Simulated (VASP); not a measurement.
# SnAu (P6_3/mmc) in VASP: single point with PBEsol

Aim: the single point of SnAu with PBEsol.

Program: VASP 6.6.1. These are calculated values, not measurements. Logs are shortened: lines on timing, memory, paths and dates and some standing lists are left out, and cuts for length are marked.

### Step 1. The cell of the first run

It takes space group P6_3/mmc (No. 194, hexagonal). Conventional cell: a = 4.333 Å, b = 4.333 Å, c = 5.553 Å, α = 90.00°, β = 90.00°, γ = 120.00°. Sn (site symmetry -6m2) has 6 Au at 2.86 Å and 6 Sn at 3.74 Å within 3.8 Å. Within 3.7 Å of Au (site symmetry -3m) lie 2 Au at 2.78 Å and 6 Sn at 2.86 Å.

### Step 2. Single point, PBEsol

The input, INCAR:

```
PREC = Accurate
ENCUT = 500
EDIFF = 1E-6
ISMEAR = 0
SIGMA = 0.1
LREAL = F
LASPH = T
NELM = 120
ALGO = Normal
ISIF = 2
LWAVE = F
LCHARG = T
GGA = PS
LELF = T
LVHAR = T
NBANDS = 33
GGA_COMPAT = F
```

The input, KPOINTS:

```
regular mesh
0
Gamma
  12 12 8
```

The input, POSCAR:

```
SnAu
1.0
    4.3333566502      0.0000000000      0.0000000000
   -2.1666783251      3.7527969427      0.0000000000
    0.0000000000      0.0000000000      5.5534631942
Sn Au
2 2
Direct
    0.6666666667      0.3333333333      0.7500000000
    0.3333333333      0.6666666667      0.2500000000
    0.0000000000      0.0000000000      0.5000000000
    0.0000000000      0.0000000000      0.0000000000
```

Potentials or basis: VASP PAW PBE potentials, release 64 (Sn_d, Au).

On the command line:

```sh
> cat potpaw_PBE.64/Sn_d/POTCAR potpaw_PBE.64/Au/POTCAR > POTCAR
> mpirun -np 1 vasp_std > vasp.out
```

OUTCAR:

```text
PREC = Accurate
   ENCUT = 500
   EDIFF = 1E-6
   ISMEAR = 0
   LREAL = F
   LASPH = T
   NELM = 120
   ISIF = 2
   GGA = PS

 ion  position               nearest neighbor table
   1  0.667  0.333  0.750-   3 2.86   4 2.86   3 2.86   4 2.86   3 2.86   4 2.86   2 3.74   2 3.74
                             2 3.74   2 3.74   2 3.74   2 3.74
   2  0.333  0.667  0.250-   3 2.86   4 2.86   3 2.86   4 2.86   3 2.86   4 2.86   1 3.74   1 3.74
                             1 3.74   1 3.74   1 3.74   1 3.74
   3  0.000  0.000  0.500-   4 2.78   4 2.78   1 2.86   2 2.86   2 2.86   1 2.86   1 2.86   2 2.86

   4  0.000  0.000  0.000-   3 2.78   3 2.78   1 2.86   2 2.86   2 2.86   1 2.86   1 2.86   2 2.86

  LATTYP: Found a hexagonal cell.
 ALAT       =     4.3333566502
 C/A-ratio  =     1.2815615336

  Lattice vectors:

 A1 = (   4.3333566502,   0.0000000000,   0.0000000000)
 A2 = (  -2.1666783251,   3.7527969427,   0.0000000000)
 A3 = (   0.0000000000,   0.0000000000,   5.5534631942)

Analysis of symmetry for initial positions (statically):
=====================================================================
 Subroutine PRICEL returns:
 Original cell was already a primitive cell.

 Routine SETGRP: Setting up the symmetry group for a
 hexagonal supercell.

 Subroutine GETGRP returns: Found 24 space group operations
 (whereof 12 operations were pure point group operations)
 out of a pool of 24 trial point group operations.

The static configuration has the point symmetry D_3d.
 The point group associated with its full space group is D_6h.

Analysis of symmetry for dynamics (positions and initial velocities):
=====================================================================
 Subroutine PRICEL returns:
 Original cell was already a primitive cell.

 Routine SETGRP: Setting up the symmetry group for a
 hexagonal supercell.

 Subroutine GETGRP returns: Found 24 space group operations
 (whereof 12 operations were pure point group operations)
 out of a pool of 24 trial point group operations.

The dynamic configuration has the point symmetry D_3d.
 The point group associated with its full space group is D_6h.

 Subroutine INISYM returns: Found 24 space group operations
 (whereof 12 operations are pure point group operations),
 and found     1 'primitive' translations

----------------------------------------------------------------------------------------

                                     Primitive cell

  volume of cell :      90.3116

  direct lattice vectors                    reciprocal lattice vectors
     4.333356650  0.000000000  0.000000000     0.230767989  0.133233961  0.000000000
    -2.166678325  3.752796943  0.000000000     0.000000000  0.266467921  0.000000000
     0.000000000  0.000000000  5.553463194     0.000000000  0.000000000  0.180067818

  length of vectors
     4.333356650  4.333356650  5.553463194     0.266467921  0.266467921  0.180067818

  position of ions in fractional coordinates (direct lattice)
     0.666666667  0.333333333  0.750000000
     0.333333333  0.666666667  0.250000000
     0.000000000  0.000000000  0.500000000
     0.000000000  0.000000000  0.000000000

  ion indices of the primitive-cell ions
   primitive index   ion index
                 1           1
                 2           2
                 3           3
                 4           4

----------------------------------------------------------------------------------------

 KPOINTS: regular mesh

Automatic generation of k-mesh.
 Grid dimensions read from file:
 generate k-points for:   12   12    8

 Generating k-lattice:

  Cartesian coordinates                     Fractional coordinates (reciprocal lattice)
     0.019230666  0.011102830  0.000000000     0.083333333 -0.000000000  0.000000000
     0.000000000  0.022205660  0.000000000     0.000000000  0.083333333  0.000000000
     0.000000000  0.000000000  0.022508477     0.000000000  0.000000000  0.125000000

  Length of vectors
     0.022205660  0.022205660  0.022508477

  Shift w.r.t. Gamma in fractional coordinates (k-lattice)
     0.000000000  0.000000000  0.000000000

 Subroutine IBZKPT returns following result:
 ===========================================

 Found     95 irreducible k-points:

 Following reciprocal coordinates:
            Coordinates               Weight
  0.000000  0.000000  0.000000      1.000000
  0.083333 -0.000000  0.000000      6.000000
  0.166667 -0.000000  0.000000      6.000000
  0.250000  0.000000  0.000000      6.000000
  0.333333 -0.000000  0.000000      6.000000
  0.416667 -0.000000  0.000000      6.000000
[... 16 lines left out ...]
  0.250000  0.000000  0.125000     12.000000
  0.333333 -0.000000  0.125000     12.000000
 [... further k-points ...]
   k-points           NKPTS =     95   k-points in BZ     NKDIM =     95   number of bands    NBANDS=     33
   number of dos      NEDOS =    301   number of ions     NIONS =      4
   total plane-waves  NPLWV =  43008
   dimension x,y,z NGX =    32 NGY =   32 NGZ =   42
   dimension x,y,z NGXF=    64 NGYF=   64 NGZF=   84
   ions per type =               2   2
   NGX,Y,Z   is equivalent  to a cutoff of  12.28, 12.28, 12.57 a.u.
   NGXF,Y,Z  is equivalent  to a cutoff of  24.55, 24.55, 25.15 a.u.
 SYSTEM =  unknown system
   PREC   = accura    normal or accurate (medium, high low for compatibility)
   ISTART =      0    job   : 0-new  1-cont  2-samecut
   ICHARG =      2    charge: 1-file 2-atom 10-const
   ISPIN  =      1    spin polarized calculation?
   LNONCOLLINEAR =      F non collinear calculations
   LSORBIT =      F    spin-orbit coupling
   LASPH  =      T    aspherical Exc in radial PAW
   ENCUT  =  500.0 eV  36.75 Ry    6.06 a.u.   7.90  7.90 10.13*2*pi/ulx,y,z
   NELM   =    120;   NELMIN=  2; NELMDL= -5     # of ELM steps
   EDIFF  = 0.1E-05   stopping-criterion for ELM
   LREAL  =      F    real-space projection
   EDIFFG = 0.1E-04   stopping-criterion for IOM
   NSW    =      0    number of steps for IOM
   IBRION =     -1    ionic relax: 0-MD 1-quasi-New 2-CG
   NFREE  =      0    steps in history (QN), initial steepest desc. (CG)
   ISIF   =      2    stress and relaxation
   ISYM   =      2    0-nonsym 1-usesym 2-fastsym
   POTIM  = 0.5000    time-step for ionic-motion
   TEBEG  =    0.0;   TEEND  =   0.0 temperature during run
   PSTRESS=    0.0 pullay stress
   NELECT =      50.0000    total number of electrons
   NUPDOWN=      -1.0000    fix difference up-down
   EMIN   =  10.00;   EMAX   =-10.00  energy-range for DOS
   EFERMI =   0.00;   METHOD = LEGACY
   ISMEAR =     0;   SIGMA  =   0.10  broadening in eV -4-tet -1-fermi 0-gaus
   EFERMI_NEDOS =   21; number of points for ismear=-14 and -15
   IALGO  =     38    algorithm
   IMIX   =      4    mixing-type and parameters
     AMIX     =   0.40;   BMIX     =  1.00
     AMIX_MAG =   1.60;   BMIX_MAG =  1.00
  volume/ion in A,a.u.               =      22.58       152.36
  Fermi-wavevector in a.u.,A,eV,Ry     =   1.344261  2.540286 24.586251  1.807038
  Thomas-Fermi vector in A             =   2.472269
   LORBIT       =      0    0 simple, 1 ext, 2 COOP (PROOUT), +10 PAW based schemes
   GGA     = PS    functional components
   LHFCALC =     F    Hartree Fock is set to
   AEXX    =    0.0000 exact exchange contribution
   IVDW    =     0    specifies the selected vdW correction
   LEPSILON=     F    determine dielectric tensor
   LRPA    =     F    only Hartree local field effects (RPA)
 non-spin polarized calculation
 Gauss-broadening in eV      SIGMA  =   0.10
  energy-cutoff  :      500.00
  volume of cell :       90.31
 maximum number of plane-waves:      2334
 NGX is ok and might be reduce to    32
   NGX = 15   NGY = 15   NGZ = 21

 number of electron      50.0000011 magnetization

 Free energy of the ion-electron system (eV)
  ---------------------------------------------------
  ext. energy  EPLUGINS =         0.00000000
  ---------------------------------------------------
  free energy    TOTEN  =       -17.15905998 eV

  energy without entropy =      -17.15198897  energy(sigma->0) =      -17.15552448

 E-fermi :   8.3433     XC(G=0): -11.2028

 val. band max:        8.3372241923   @ k =   0.0833  -0.0000   0.0000
 cond. band min:       8.3471624922   @ k =   0.1667   0.1667   0.2500
 fundamental gap:      0.0099382999
 Fermi energy:         8.3432935815

 k-point     1 :       0.0000    0.0000    0.0000
  band No.  band energies     occupation
      1     -13.1639      2.00000
      2     -13.1639      2.00000
      3     -13.1437      2.00000
      4     -13.1437      2.00000
      5     -13.1371      2.00000
      6     -13.1371      2.00000
[... 25 lines left out ...]
     32      14.2349      0.00000
     33      15.7004      0.00000

 k-point     2 :       0.0833   -0.0000    0.0000
  band No.  band energies     occupation
      1     -13.1638      2.00000
      2     -13.1625      2.00000
      3     -13.1441      2.00000
      4     -13.1426      2.00000
      5     -13.1387      2.00000
      6     -13.1363      2.00000
[... 25 lines left out ...]
     32      14.4506      0.00000
     33      14.6511      0.00000

 k-point     3 :       0.1667   -0.0000    0.0000
  band No.  band energies     occupation
      1     -13.1635      2.00000
      2     -13.1590      2.00000
      3     -13.1462      2.00000
      4     -13.1408      2.00000
      5     -13.1397      2.00000
      6     -13.1342      2.00000
[... 25 lines left out ...]
     32      14.9379      0.00000
     33      15.0295      0.00000

 k-point     4 :       0.2500    0.0000    0.0000
  band No.  band energies     occupation
      1     -13.1631      2.00000
      2     -13.1561      2.00000
      3     -13.1514      2.00000
      4     -13.1395      2.00000
      5     -13.1357      2.00000
      6     -13.1312      2.00000
[... 25 lines left out ...]
     32      14.3930      0.00000
     33      15.1038      0.00000

 k-point     5 :       0.3333   -0.0000    0.0000
  band No.  band energies     occupation
      1     -13.1627      2.00000
      2     -13.1569      2.00000
      3     -13.1566      2.00000
      4     -13.1363      2.00000
      5     -13.1317      2.00000
      6     -13.1282      2.00000
[... 604 lines left out ...]
 k-point    22 :       0.1667   -0.0000    0.1250
  band No.  band energies     occupation
      1     -13.1626      2.00000
      2     -13.1595      2.00000
      3     -13.1461      2.00000
      4     -13.1405      2.00000
      5     -13.1397      2.00000
      6     -13.1330      2.00000
[... 25 lines left out ...]
     32      14.7455      0.00000
     33      15.1771      0.00000

 k-point    23 :       0.2500    0.0000    0.1250
  band No.  band energies     occupation
      1     -13.1620      2.00000
      2     -13.1581      2.00000
      3     -13.1483      2.00000
      4     -13.1405      2.00000
      5     -13.1366      2.00000
      6     -13.1302      2.00000
[... 25 lines left out ...]
     32      14.7522      0.00000
     33      15.4528      0.00000

 k-point    24 :       0.3333   -0.0000    0.1250
  band No.  band energies     occupation
      1     -13.1614      2.00000
      2     -13.1597      2.00000
      3     -13.1519      2.00000
      4     -13.1379      2.00000
      5     -13.1327      2.00000
      6     -13.1273      2.00000
[... 25 lines left out ...]
     32      14.7013      0.00000
     33      16.0945      0.00000

 [... further k-points ...]

------------------------ aborting loop because EDIFF is reached ----------------------------------------

  FORCE on cell =-STRESS in cart. coord.  units (eV):
  Direction    XX          YY          ZZ          XY          YZ          ZX
  --------------------------------------------------------------------------------------
  -------------------------------------------------------------------------------------
  Total       -0.0522552     -0.0522552     -0.0781147      0.0000000      0.0000000      0.0000000
  in kB       -0.9270368     -0.9270368     -1.3857974      0.0000000      0.0000000      0.0000000
  external PRESSURE =      -1.0799570 kB  Pullay stress =       0.0000000 kB

 VOLUME and BASIS-vectors are now :
 -----------------------------------------------------------------------------
  energy-cutoff  :      500.00
  volume of cell :       90.31
      direct lattice vectors                 reciprocal lattice vectors
     4.333356650  0.000000000  0.000000000     0.230767989  0.133233961  0.000000000
    -2.166678325  3.752796943  0.000000000     0.000000000  0.266467921  0.000000000
     0.000000000  0.000000000  5.553463194     0.000000000  0.000000000  0.180067818

 POSITION                                       TOTAL-FORCE (eV/Angst)
 -----------------------------------------------------------------------------------
      2.16668      1.25093      4.16510        -0.000000      0.000000      0.000000
     -0.00000      2.50186      1.38837         0.000000     -0.000000      0.000000
      0.00000      0.00000      2.77673        -0.000000      0.000000      0.000000
      0.00000      0.00000      0.00000         0.000000      0.000000      0.000000
 -----------------------------------------------------------------------------------
    total drift:                               -0.000000      0.000000      0.000000

  FREE ENERGIE OF THE ION-ELECTRON SYSTEM (eV)
  ---------------------------------------------------
  free  energy   TOTEN  =       -17.1590599848 eV

  energy  without entropy=      -17.1519889654  energy(sigma->0) =      -17.15552448
```

Run time: 2.8 min. Hardware: 1 thread of Intel Xeon 8481C, shared host; peak memory 0.36 GiB.

Results:

| Item | Value |
| --- | --- |
| Free energy | -17.1591 eV |
| Pressure | -0.1 GPa |
| Band gap on the k mesh | zero (bands 25 and 26 overlap by 4.82 eV) |

Levels at points of the mesh, in eV from the Fermi level:
| k point | band 22 | band 23 | band 24 | band 25 | band 26 | band 27 | band 28 | band 29 |
| --- | --- | --- | --- | --- | --- | --- | --- | --- |
| (0.00, 0.00, 0.00) | -3.77 | -0.91 | 0.89 | 0.89 | 2.87 | 2.96 | 3.33 | 3.33 |
| (0.50, 0.00, 0.00) | -3.76 | -2.14 | -1.86 | -1.82 | -1.16 | 0.75 | 3.64 | 4.73 |
| (0.00, 0.00, 0.50) | -4.81 | 0.06 | 0.06 | 2.57 | 2.57 | 2.57 | 2.57 | 4.66 |
| (0.50, 0.00, 0.50) | -4.44 | -3.88 | -3.88 | 0.57 | 0.57 | 1.65 | 1.65 | 4.75 |

Caveat: the PAW data sets were made with another functional, which shifts forces and pressure a little; spin-orbit coupling is left out, which moves the levels of the heavy elements.
